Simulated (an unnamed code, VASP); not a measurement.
# Sn: VASP beside the unnamed code, part 3 of 4

One calculation is typed for both programs; each brings its own data sets. How far apart do they land? Of the first pair: The structure shown is the start of the unnamed-code relaxation below; VASP solves that cell, so the two are compared at the walk's first step.

VASP 6.6.1 and the unnamed code.

So far: The starting structure; the unnamed code: relaxation, PBEsol; VASP: single point, PBEsol, start cell, pair 1.

## Step 3: VASP: single point, PBEsol, start cell, pair 1 (continued)

Level of this step: PBEsol; plane waves and PAW (Sn_d) (VASP).

Numbers of over 12 decimals in the logs are rounded to 6 here.

OUTCAR, selected parts (step 3):

```text
ion  position               nearest neighbor table
   1  0.501  0.501  0.499-   2 2.83   2 2.83   2 2.86   2 2.86
   2  0.749  0.749  0.751-   1 2.83   1 2.83   1 2.86   1 2.86

  LATTYP: Found a body centered orthorhombic cell.
 ALAT       =     4.6258374082
 B/A-ratio  =     1.0195966873
 C/A-ratio  =     1.4063667669

 Subroutine GETGRP returns: Found  4 space group operations
 (whereof  2 operations were pure point group operations)

The static configuration has the point symmetry C_1h.
 The point group associated with its full space group is C_2h.

   k-points           NKPTS =   1728   k-points in BZ     NKDIM =   1728   number of bands    NBANDS=     20

   dimension x,y,z NGX =    30 NGY =   30 NGZ =   32
   dimension x,y,z NGXF=    60 NGYF=   60 NGZF=   64

   ENCUT  =  400.0 eV  29.40 Ry    5.42 a.u.   7.56  7.56  7.69*2*pi/ulx,y,z

   NELECT =      28.0000    total number of electrons

 k-points in reciprocal lattice and weights: Points of the shifted mesh
   0.04166667  0.04166667  0.04166667       0.001
   0.04166667  0.04166667  0.12500000       0.001
   0.04166667  0.04166667  0.20833333       0.001
   0.04166667  0.04166667  0.29166667       0.001
   0.04166667  0.04166667  0.37500000       0.001
   0.04166667  0.04166667  0.45833333       0.001
   0.04166667  0.04166667  0.54166667       0.001
   0.04166667  0.04166667  0.62500000       0.001
   0.04166667  0.04166667  0.70833333       0.001
[...]
0.95833333  0.95833333  0.87500000       0.001
   0.95833333  0.95833333  0.95833333       0.001

 average (electrostatic) potential at core
       1-101.6670       2-101.6670

 E-fermi :   5.1184

 k-point     1 :       0.0417    0.0417    0.0417
  band No.  band energies     occupation
    ...
      8     -16.0945      2.00000
      9     -16.0844      2.00000
     10     -16.0790      2.00000
     11      -5.2698      2.00000
     12       3.8847      2.00000
     13       5.1524      0.00137
     14       5.1526      0.00125
     15       5.3242      0.00000
     16       7.2431      0.00000
     17       7.2456      0.00000
    ...

 k-point     2 :       0.0417    0.0417    0.1250
  band No.  band energies     occupation
    ...
     10     -16.0651      2.00000
     11      -5.1864      2.00000
     12       3.0916      2.00000
     13       4.8017      2.00000
     14       5.0817      1.99947
     15       5.7234      0.00000
     16       7.4490      0.00000
     17       7.4868      0.00000
     18       7.6993      0.00000
     19      10.4423      0.00000
    ...

 k-point     3 :       0.0417    0.0417    0.2083
  band No.  band energies     occupation
    ...
     10     -16.0538      2.00000
     11      -4.9796      2.00000
     12       1.9694      2.00000
     13       4.4314      2.00000
     14       4.8191      2.00000
     15       5.7585      0.00000
     16       7.8023      0.00000
     17       7.9254      0.00000
     18       8.4920      0.00000
     19      11.1406      0.00000
    ...

  Total       -0.3642229     -0.3642229     -0.1550474     -0.3385385     -0.0137870     -0.0137870
  in kB       -8.2226096     -8.2226096     -3.5003129     -7.6427658     -0.3112525     -0.3112510
  external PRESSURE =      -6.6485107 kB  Pullay stress =       0.0000000 kB

  energy-cutoff  :      400.00
  volume of cell :       70.97
      direct lattice vectors                 reciprocal lattice vectors
     0.032050000  3.303011000  3.252812000    -0.152860276  0.152860276  0.153713156
     3.303011000  0.032050000  3.252812000     0.152860276 -0.152860276  0.153713156
     3.335061000  3.335061000  0.000000000     0.149922295  0.149922295 -0.153713156

 POSITION                                       TOTAL-FORCE (eV/Angst)
 -----------------------------------------------------------------------------------
      3.33463      3.33463      3.25743         0.001788      0.001788      0.075138
      5.00302      5.00302      4.87460        -0.001788     -0.001788     -0.075138
 -----------------------------------------------------------------------------------
    total drift:                                0.000000      0.000000      0.000000

  FREE ENERGIE OF THE ION-ELECTRON SYSTEM (eV)
  ---------------------------------------------------
  free  energy   TOTEN  =        -8.4593190067 eV

  energy  without entropy=       -8.4592914945  energy(sigma->0) =       -8.45930525

 total charge
# of ion       s       p       d       tot
------------------------------------------
    1        1.168   1.174   9.966  12.307
    2        1.168   1.174   9.966  12.307
--------------------------------------------------
tot          2.335   2.348  19.932  24.615

[... 3 further parts left out ...]
```

The run ends at a pressure of -0.66 GPa, with forces up to 0.075 eV/Å.

## Step 4: Side by side

Known differences besides the potentials themselves: the cutoff is 420 eV in the unnamed code and 400 eV in VASP; the unnamed code makes its cores anew for this functional, VASP keeps those of its PBE data sets. Total energies have different zeros and are not compared.

Forces (eV/Å; atoms numbered as in POSCAR):

```csv
atom,"unnamed code x, y, z","VASP x, y, z"
Sn1,"0.002, 0.002, 0.076","0.002, 0.002, 0.075"
Sn2,"-0.002, -0.002, -0.076","-0.002, -0.002, -0.075"
```

The forces differ by 0.6 meV/Å r.m.s., which is 1.5 % of the r.m.s. force of 0.043 eV/Å (both taken over all components).

## Step 5: unnamed code: relaxation, PBEsol

This run makes the geometry at which the two programs are then compared. The cell compared in this pair holds 70.58 Å³, against 70.97 Å³ for the pair before.

The structure compared here is the end of the unnamed-code relaxation.

This is the run of step 2 again, met here at its other cell.

Measured cost of the runs behind these results (PBEsol, Sn, 2 atoms, k-mesh 12×12×12), on shared hosts:

| program | run | cutoff | hardware | wall time |
| --- | --- | --- | --- | --- |
| VASP | SCF | 500 eV | 2 MPI ranks of Intel Xeon Platinum 8488C (Sapphire Rapids) | not given |
| VASP | SCF | 400 eV | 2 MPI ranks of Intel Xeon Platinum 8488C (Sapphire Rapids) | not given |
| unnamed code | cell relaxation | 420 eV | 4 threads of Arm Neoverse V2 | 41 s |

(Part 3 of 4 ends here.)

[Lines on the potential files, build, host, timing and source positions are cut from VASP's logs without a mark.]

[Logs are printed without paths, hosts, clocks, repeated set-up lines and the standing remarks that a program may print on its own settings, such as how far it seeks lower states.]

[Hosts, paths, dates, database ids (printed as entryN), source tags and the programs' standing remarks are cut or masked in the printed files.]

[VASP runs that did not converge can be left out without a line of their own.]
